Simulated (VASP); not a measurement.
# LiMg3 (Fm-3m) in VASP: notebook

LiMg3 is run at these levels: BLYP+D3(BJ), PBEsol+D3(BJ), PBEsol; tasks: single point.

All numbers are computed with VASP 6.6.1; they aren't measurements. Logs are shortened: lines on timing, memory, paths and dates and some standing lists are left out, and cuts for length are marked.

## 1. The cell of the first run

Symmetry: Fm-3m, No. 225, cubic system. Conventional cell: a = 6.723 Å, b = 6.723 Å, c = 6.723 Å, α = 90.00°, β = 90.00°, γ = 90.00°. Within 3.8 Å of Li (site symmetry m-3m) lie 14 Mg at 2.91 to 3.36 Å. Within 3.8 Å of Mg (site symmetry m-3m) lie 8 Mg at 2.91 Å and 6 Li at 3.36 Å. Mg (site symmetry -43m) has 4 Li at 2.91 Å and 10 Mg at 2.91 to 3.36 Å within 3.8 Å.

## 2. Single point, BLYP+D3(BJ)

INCAR reads:

```
PREC     = Accurate       # precision mode
ENCUT    = 520            # plane-wave cutoff, eV
EDIFF    = 1E-7           # SCF threshold, eV
ISMEAR   = 0              # smearing method
SIGMA    = 0.05           # smearing width, eV
LREAL    = F              # projectors in reciprocal space
LASPH    = T              # aspherical terms in the spheres
NELM     = 100            # most SCF steps
ALGO     = Normal         # electronic algorithm
ISIF     = 2              # what is computed and relaxed
LWAVE    = F              # write WAVECAR
LCHARG   = F              # write CHGCAR
GGA      = B5             # functional
ALDAX    = 1.0          
AGGAX    = 1.0          
AGGAC    = 1.0          
ALDAC    = 0.0          
IVDW     = 12             # dispersion correction
VDW_S6   = 1.0          
VDW_S8   = 2.6996       
VDW_A1   = 0.4298       
VDW_A2   = 4.2359       
NBANDS   = 12             # bands
```

KPOINTS reads:

```
regular mesh
0
Gamma
  6 6 6
```

POSCAR reads:

```
LiMg3
1.0
    0.0000000000      3.3616591100      3.3616591100
    3.3616591100      0.0000000000      3.3616591100
    3.3616591100      3.3616591100      0.0000000000
Li Mg
1 3
Direct
    0.5000000000      0.5000000000      0.5000000000
    0.0000000000      0.0000000000      0.0000000000
    0.2500000000      0.2500000000      0.2500000000
    0.7500000000      0.7500000000      0.7500000000
```

Potentials or basis: VASP PAW PBE potentials, release 64 (Li_sv, Mg).

Command:

```console
cat potpaw_PBE.64/Li_sv/POTCAR potpaw_PBE.64/Mg/POTCAR > POTCAR
mpirun -np 1 vasp_std > vasp.out
```

OUTCAR:

```text
PREC = Accurate
   ENCUT = 520
   EDIFF = 1E-7
   ISMEAR = 0
   LREAL = F
   LASPH = T
   NELM = 100
   ISIF = 2
   GGA = B5
   IVDW = 12
 IVDW          = 12

 ion  position               nearest neighbor table
   1  0.500  0.500  0.500-   3 2.91   4 2.91   3 2.91   3 2.91   3 2.91   4 2.91   4 2.91   4 2.91

   2  0.000  0.000  0.000-   3 2.91   4 2.91   4 2.91   4 2.91   4 2.91   3 2.91   3 2.91   3 2.91

   3  0.250  0.250  0.250-   1 2.91   2 2.91   2 2.91   2 2.91   2 2.91   1 2.91   1 2.91   1 2.91
                             4 3.36   4 3.36   4 3.36   4 3.36   4 3.36   4 3.36
   4  0.750  0.750  0.750-   1 2.91   2 2.91   1 2.91   1 2.91   1 2.91   2 2.91   2 2.91   2 2.91
                             3 3.36   3 3.36   3 3.36   3 3.36   3 3.36   3 3.36

  LATTYP: Found a face centered cubic cell.
 ALAT       =     6.7233182200

  Lattice vectors:

 A1 = (   0.0000000000,   3.3616591100,   3.3616591100)
 A2 = (   3.3616591100,   0.0000000000,   3.3616591100)
 A3 = (   3.3616591100,   3.3616591100,   0.0000000000)

Analysis of symmetry for initial positions (statically):
=====================================================================
 Subroutine PRICEL returns:
 Original cell was already a primitive cell.

 Routine SETGRP: Setting up the symmetry group for a
 face centered cubic supercell.

 Subroutine GETGRP returns: Found 48 space group operations
 (whereof 48 operations were pure point group operations)
 out of a pool of 48 trial point group operations.

The static configuration has the point symmetry O_h .

Analysis of symmetry for dynamics (positions and initial velocities):
=====================================================================
 Subroutine PRICEL returns:
 Original cell was already a primitive cell.

 Routine SETGRP: Setting up the symmetry group for a
 face centered cubic supercell.

 Subroutine GETGRP returns: Found 48 space group operations
 (whereof 48 operations were pure point group operations)
 out of a pool of 48 trial point group operations.

The dynamic configuration has the point symmetry O_h .

 Subroutine INISYM returns: Found 48 space group operations
 (whereof 48 operations are pure point group operations),
 and found     1 'primitive' translations

----------------------------------------------------------------------------------------

                                     Primitive cell

  volume of cell :      75.9786

  direct lattice vectors                    reciprocal lattice vectors
     0.000000000  3.361659110  3.361659110    -0.148736081  0.148736081  0.148736081
[... 96 lines left out ...]
   ISMEAR =     0;   SIGMA  =   0.05  broadening in eV -4-tet -1-fermi 0-gaus
   EFERMI_NEDOS =   21; number of points for ismear=-14 and -15
   IALGO  =     38    algorithm
   IMIX   =      4    mixing-type and parameters
     AMIX     =   0.40;   BMIX     =  1.00
     AMIX_MAG =   1.60;   BMIX_MAG =  1.00
  volume/ion in A,a.u.               =      18.99       128.18
  Fermi-wavevector in a.u.,A,eV,Ry     =   0.804005  1.519349  8.795130  0.646424
  Thomas-Fermi vector in A             =   1.911979
   LORBIT       =      0    0 simple, 1 ext, 2 COOP (PROOUT), +10 PAW based schemes
   GGA     = B5    functional components
   LHFCALC =     F    Hartree Fock is set to
   AEXX    =    0.0000 exact exchange contribution
   IVDW    =    12    specifies the selected vdW correction
   LEPSILON=     F    determine dielectric tensor
   LRPA    =     F    only Hartree local field effects (RPA)
 non-spin polarized calculation
 Gauss-broadening in eV      SIGMA  =   0.05
  energy-cutoff  :      520.00
  volume of cell :       75.98
 maximum number of plane-waves:      2085
   NGX = 17   NGY = 17   NGZ = 17

 number of electron       9.0000010 magnetization

 Free energy of the ion-electron system (eV)
  ---------------------------------------------------
  ext. energy  EPLUGINS =         0.00000000
  ---------------------------------------------------
  free energy    TOTEN  =        -3.79004987 eV

  energy without entropy =       -3.78786320  energy(sigma->0) =       -3.78895653

 E-fermi :   3.4586     XC(G=0):  -8.2356

 val. band max:        3.3739771392   @ k =   0.3333   0.3333   0.0000
 cond. band min:       3.4949902821   @ k =   0.3333   0.1667   0.0000
 fundamental gap:      0.1210131429
 Fermi energy:         3.4586208689

 k-point     1 :       0.0000    0.0000    0.0000
  band No.  band energies     occupation
      1     -43.7950      2.00000
      2      -3.4940      2.00000
      3       5.1486      0.00000
      4       5.1486      0.00000
      5       5.1486      0.00000
      6       5.2749      0.00000
      7       5.2749      0.00000
      8       5.2749      0.00000
      9       7.7538      0.00000
     10       8.2087      0.00000
     11       8.2087      0.00000
     12       8.2087      0.00000
[... 211 lines left out ...]
 k-point    16 :      -0.3333    0.5000    0.1667
  band No.  band energies     occupation
      1     -43.7949      2.00000
      2      -0.2893      2.00000
      3      -0.0013      2.00000
      4       0.7761      2.00000
      5       1.5182      2.00000
      6       5.0773      0.00000
      7       5.5710      0.00000
      8       8.0608      0.00000
      9       8.2877      0.00000
     10      11.1236      0.00000
     11      11.3859      0.00000
     12      12.1206      0.00000

------------------------ aborting loop because EDIFF is reached ----------------------------------------

 Edisp (eV)   -2.69939

 E8    (eV) :    -1.9795

  FORCE on cell =-STRESS in cart. coord.  units (eV):
  Direction    XX          YY          ZZ          XY          YZ          ZX
  --------------------------------------------------------------------------------------
  -------------------------------------------------------------------------------------
  Total       0.01460     0.01460     0.01460    -0.00000    -0.00000     0.00000
  in kB       0.30783     0.30783     0.30783    -0.00000    -0.00000     0.00000
  external pressure =        0.31 kB  Pullay stress =        0.00 kB

 VOLUME and BASIS-vectors are now :
 -----------------------------------------------------------------------------
  energy-cutoff  :      520.00
  volume of cell :       75.98
      direct lattice vectors                 reciprocal lattice vectors
     0.000000000  3.361659110  3.361659110    -0.148736081  0.148736081  0.148736081
     3.361659110  0.000000000  3.361659110     0.148736081 -0.148736081  0.148736081
     3.361659110  3.361659110  0.000000000     0.148736081  0.148736081 -0.148736081

 POSITION                                       TOTAL-FORCE (eV/Angst)
 -----------------------------------------------------------------------------------
      3.36166      3.36166      3.36166        -0.000000     -0.000000     -0.000000
      0.00000      0.00000      0.00000        -0.000000     -0.000000     -0.000000
      1.68083      1.68083      1.68083        -0.000000     -0.000000     -0.000000
      5.04249      5.04249      5.04249         0.000000      0.000000      0.000000
 -----------------------------------------------------------------------------------
    total drift:                                0.000000      0.000000      0.000000

  FREE ENERGIE OF THE ION-ELECTRON SYSTEM (eV)
  ---------------------------------------------------
  free  energy   TOTEN  =        -6.4894375609 eV

  energy  without entropy=       -6.4872508892  energy(sigma->0) =       -6.48834423
```

OSZICAR:

```text
N       E                     dE             d eps       ncg     rms          rms(c)
DAV:   1     0.177293693552E+02    0.17729E+02   -0.33707E+03   384   0.581E+02
DAV:   2    -0.113742557069E+01   -0.18867E+02   -0.18280E+02   484   0.103E+02
DAV:   3    -0.377459894495E+01   -0.26372E+01   -0.26148E+01   680   0.213E+01
DAV:   4    -0.381394702931E+01   -0.39348E-01   -0.39338E-01   468   0.412E+00
DAV:   5    -0.381463890016E+01   -0.69187E-03   -0.69185E-03   536   0.481E-01    0.113E+00
DAV:   6    -0.379407361744E+01    0.20565E-01   -0.21199E-02   432   0.620E-01    0.721E-01
DAV:   7    -0.378906844380E+01    0.50052E-02   -0.51821E-02   440   0.104E+00    0.122E-01
DAV:   8    -0.379005271385E+01   -0.98427E-03   -0.49179E-03   500   0.404E-01    0.258E-02
DAV:   9    -0.379004625946E+01    0.64544E-05   -0.85308E-05   472   0.720E-02    0.141E-02
DAV:  10    -0.379005142560E+01   -0.51661E-05   -0.31440E-05   412   0.366E-02    0.241E-03
DAV:  11    -0.379005075197E+01    0.67363E-06   -0.26145E-06   596   0.112E-02    0.217E-03
DAV:  12    -0.379004976926E+01    0.98271E-06   -0.93801E-08   340   0.313E-03    0.352E-04
DAV:  13    -0.379004986801E+01   -0.98749E-07   -0.57564E-08   224   0.166E-03
   1 F= -.64894376E+01 E0= -.64883442E+01  d E =-.218667E-02
```

stdout:

```text
POSCAR found type information on POSCAR LiMg
 POSCAR found :  2 types and       4 ions
 scaLAPACK will be used
 -----------------------------------------------------------------------------
|                                                                             |
|                                                                             |
|     You enforced a specific xc type in the INCAR file but a different       |
|     I HOPE YOU KNOW WHAT YOU ARE DOING!                                     |
|                                                                             |
 -----------------------------------------------------------------------------

 LDA part: xc-table for (Slater(with rela. corr.)+VWN5), standard interpolation
 POSCAR, INCAR and KPOINTS ok, starting setup
 FFT: planning ... GRIDC
 FFT: planning ... GRID_SOFT
 FFT: planning ... GRID
 WAVECAR not read
 entering main loop
```

It took 32 s on 1 thread of Intel Xeon Platinum 8259CL at 2.50GHz (Skylake/Cascade Lake), shared host; peak memory 0.21 GiB.

Results:

| Quantity | Value |
| --- | --- |
| Free energy | -6.4894 eV |
| Band gap on the k mesh | zero (an odd number of electrons rules out a gap without spin polarisation) |
| Dispersion energy per atom | -0.675 eV |

Levels at points of the mesh, in eV from the Fermi level:
```tsv
k point	band 2	band 3	band 4	band 5	band 6	band 7
(0.00, 0.00, 0.00)	-6.95	1.69	1.69	1.69	1.82	1.82
(0.50, 0.00, 0.00)	-4.97	-4.20	0.96	0.96	1.04	1.04
(0.50, 0.50, 0.00)	-4.11	-3.62	-1.28	-1.28	-0.44	0.73
```

Caveat: the cutoff is under 1.25 times the usual one of these potentials, so pressure, stress and relaxed cells hold a basis-set (Pulay) error; the PAW data sets were made with another functional, which shifts forces and pressure a little.

## 3. Single point, PBEsol+D3(BJ)

This run uses another cell than the first one, of 20.04 Å³/atom.

INCAR reads:

```
SYSTEM = LiMg3
  ALGO = Normal
  EDIFF = 1E-6
  ENCUT = 520
  GGA = PS
  ISIF = 2
  ISMEAR = 0
  IVDW = 12
  LASPH = .True.
  LCHARG = .False.
  LREAL = .False.
  LWAVE = .False.
  NBANDS = 12
  NELM = 100
  PREC = Accurate
  SIGMA = 0.05
```

KPOINTS reads:

```
k-points
0
Gamma
  6 6 6
  0 0 0
```

POSCAR reads:

```
LiMg3
1.0
    0.0000000000      3.4220124951      3.4220124951
    3.4220124951      0.0000000000      3.4220124951
    3.4220124951      3.4220124951      0.0000000000
Li Mg
1 3
Direct
    0.5000000000      0.5000000000      0.5000000000
    0.0000000000      0.0000000000      0.0000000000
    0.2500000000      0.2500000000      0.2500000000
    0.7500000000      0.7500000000      0.7500000000
```

Potentials or basis: VASP PAW PBE potentials, release 64 (Li_sv, Mg).

Command:

```console
cat potpaw_PBE.64/Li_sv/POTCAR potpaw_PBE.64/Mg/POTCAR > POTCAR
mpirun -np 1 vasp_std > vasp.out
```

Run time: 13 s. Hardware: 1 thread of Intel Xeon Platinum 8259CL at 2.50GHz (Skylake/Cascade Lake), shared host; peak memory 0.21 GiB.

The run converged. Its results:

| Quantity | Value |
| --- | --- |
| Free energy | -8.2497 eV |
| Band gap on the k mesh | zero (an odd number of electrons rules out a gap without spin polarisation) |
| Dispersion energy per atom | -0.258 eV |

Levels at points of the mesh, in eV from the Fermi level:
```
           k point  band 1  band 2  band 3  band 4  band 5  band 6  band 7  band 8
(0.00, 0.00, 0.00)  -45.76   -6.74    1.64    1.64    1.64    1.77    1.77    1.77
(0.50, 0.00, 0.00)  -45.76   -4.81   -4.09    0.94    0.94    1.00    1.00    2.32
(0.50, 0.50, 0.00)  -45.76   -3.97   -3.52   -1.25   -1.25   -0.41    0.64    7.12
```

Caveat: the cutoff is under 1.25 times the usual one of these potentials, so pressure, stress and relaxed cells hold a basis-set (Pulay) error; the PAW data sets were made with another functional, which shifts forces and pressure a little.

## 4. Single point, PBEsol

This run uses another cell than the first one, of 21.29 Å³/atom.

INCAR reads:

```
PREC = Accurate ; ENCUT = 520
EDIFF = 1E-6 ; ISMEAR = 0
SIGMA = 0.05 ; LREAL = F
LASPH = T ; NELM = 100
ALGO = Normal ; ISIF = 2
LWAVE = F ; LCHARG = F
GGA = PS ; NBANDS = 12
```

KPOINTS reads:

```
regular mesh
0
Gamma
  6 6 6
```

POSCAR reads:

```
LiMg3
1.0
    0.0000000000      3.4917595126      3.4917595126
    3.4917595126      0.0000000000      3.4917595126
    3.4917595126      3.4917595126      0.0000000000
Li Mg
1 3
Direct
    0.5000000000      0.5000000000      0.5000000000
    0.0000000000      0.0000000000      0.0000000000
    0.2500000000      0.2500000000      0.2500000000
    0.7500000000      0.7500000000      0.7500000000
```

Potentials or basis: VASP PAW PBE potentials, release 64 (Li_sv, Mg).

Command:

```console
cat potpaw_PBE.64/Li_sv/POTCAR potpaw_PBE.64/Mg/POTCAR > POTCAR
mpirun -np 1 vasp_std > vasp.out
```

OUTCAR:

```text
PREC = Accurate
   ENCUT = 520
   EDIFF = 1E-6
   ISMEAR = 0
   LREAL = F
   LASPH = T
   NELM = 100
   ISIF = 2
   GGA = PS

 ion  position               nearest neighbor table
   1  0.500  0.500  0.500-   3 3.02   3 3.02   3 3.02   3 3.02   4 3.02   4 3.02   4 3.02   4 3.02

   2  0.000  0.000  0.000-   4 3.02   4 3.02   4 3.02   3 3.02   4 3.02   3 3.02   3 3.02   3 3.02

   3  0.250  0.250  0.250-   2 3.02   2 3.02   2 3.02   1 3.02   2 3.02   1 3.02   1 3.02   1 3.02
[... 432 lines left out ...]
  FORCE on cell =-STRESS in cart. coord.  units (eV):
  Direction    XX          YY          ZZ          XY          YZ          ZX
  --------------------------------------------------------------------------------------
  -------------------------------------------------------------------------------------
  Total       -0.0232210     -0.0232210     -0.0232210     -0.0000000     -0.0000000      0.0000000
  in kB       -0.4369462     -0.4369462     -0.4369462     -0.0000000     -0.0000000      0.0000000
  external PRESSURE =      -0.4369462 kB  Pullay stress =       0.0000000 kB

 VOLUME and BASIS-vectors are now :
 -----------------------------------------------------------------------------
  energy-cutoff  :      520.00
  volume of cell :       85.15
      direct lattice vectors                 reciprocal lattice vectors
     0.000000000  3.491759513  3.491759513    -0.143194283  0.143194283  0.143194283
     3.491759513  0.000000000  3.491759513     0.143194283 -0.143194283  0.143194283
     3.491759513  3.491759513  0.000000000     0.143194283  0.143194283 -0.143194283

 POSITION                                       TOTAL-FORCE (eV/Angst)
 -----------------------------------------------------------------------------------
      3.49176      3.49176      3.49176         0.000000     -0.000000      0.000000
      0.00000      0.00000      0.00000         0.000000     -0.000000      0.000000
      1.74588      1.74588      1.74588        -0.000000     -0.000000     -0.000000
      5.23764      5.23764      5.23764         0.000000      0.000000      0.000000
 -----------------------------------------------------------------------------------
    total drift:                                0.000000     -0.000000      0.000000

  FREE ENERGIE OF THE ION-ELECTRON SYSTEM (eV)
  ---------------------------------------------------
  free  energy   TOTEN  =        -7.2516587505 eV

  energy  without entropy=       -7.2496779043  energy(sigma->0) =       -7.25066833
```

stdout:

```text
POSCAR found type information on POSCAR LiMg
 POSCAR found :  2 types and       4 ions
 scaLAPACK will be used
 -----------------------------------------------------------------------------
|                                                                             |
|                                                                             |
|     You enforced a specific xc type in the INCAR file but a different       |
|     I HOPE YOU KNOW WHAT YOU ARE DOING!                                     |
|                                                                             |
 -----------------------------------------------------------------------------

 LDA part: xc-table for (Slater+PW92), standard interpolation
 POSCAR, INCAR and KPOINTS ok, starting setup
 FFT: planning ... GRIDC
 FFT: planning ... GRID_SOFT
 FFT: planning ... GRID
 WAVECAR not read
 entering main loop
```

It took 17 s on 1 thread of Intel Xeon Platinum 8259CL at 2.50GHz (Skylake/Cascade Lake), shared host; peak memory 0.23 GiB.

What came out:

* Free energy: -7.2517 eV
* Band gap on the k mesh: zero (an odd number of electrons rules out a gap without spin polarisation)

Levels at points of the mesh, in eV from the Fermi level:
```
           k point  band 1  band 2  band 3  band 4  band 5  band 6  band 7  band 8  band 9
(0.00, 0.00, 0.00)  -45.85   -6.50    1.64    1.64    1.64    1.73    1.73    1.73    3.73
(0.50, 0.00, 0.00)  -45.85   -4.64   -3.95    0.93    0.93    1.03    1.03    2.13    3.58
(0.50, 0.50, 0.00)  -45.85   -3.83   -3.40   -1.16   -1.16   -0.45    0.62    6.88    6.88
```

Caveat: the cutoff is under 1.25 times the usual one of these potentials, so pressure, stress and relaxed cells hold a basis-set (Pulay) error; the PAW data sets were made with another functional, which shifts forces and pressure a little.

## 5. Summary

```csv
level,cell,gap on the mesh (eV)
BLYP+D3(BJ),"a = 4.754 Å, angles 60.0°, 4 atoms",none
PBEsol+D3(BJ),"a = 4.839 Å, angles 60.0°, 4 atoms",none
PBEsol,"a = 4.938 Å, angles 60.0°, 4 atoms",none
```

Alike in all rows: task single point; potentials or basis VASP PAW PBE potentials, release 64 (Li_sv, Mg); no spin polarisation; k mesh 6 × 6 × 6; cutoff (eV) 520; smearing gaussian 0.05 eV.

Caveats: the cutoff is under 1.25 times the usual one of these potentials, so pressure, stress and relaxed cells hold a basis-set (Pulay) error; the PAW data sets were made with another functional, which shifts forces and pressure a little.

Total energies depend on the potentials used, so only differences within one code and one set of settings carry meaning.

The gap in the log of VASP goes by the Fermi energy; the results here count the filled bands.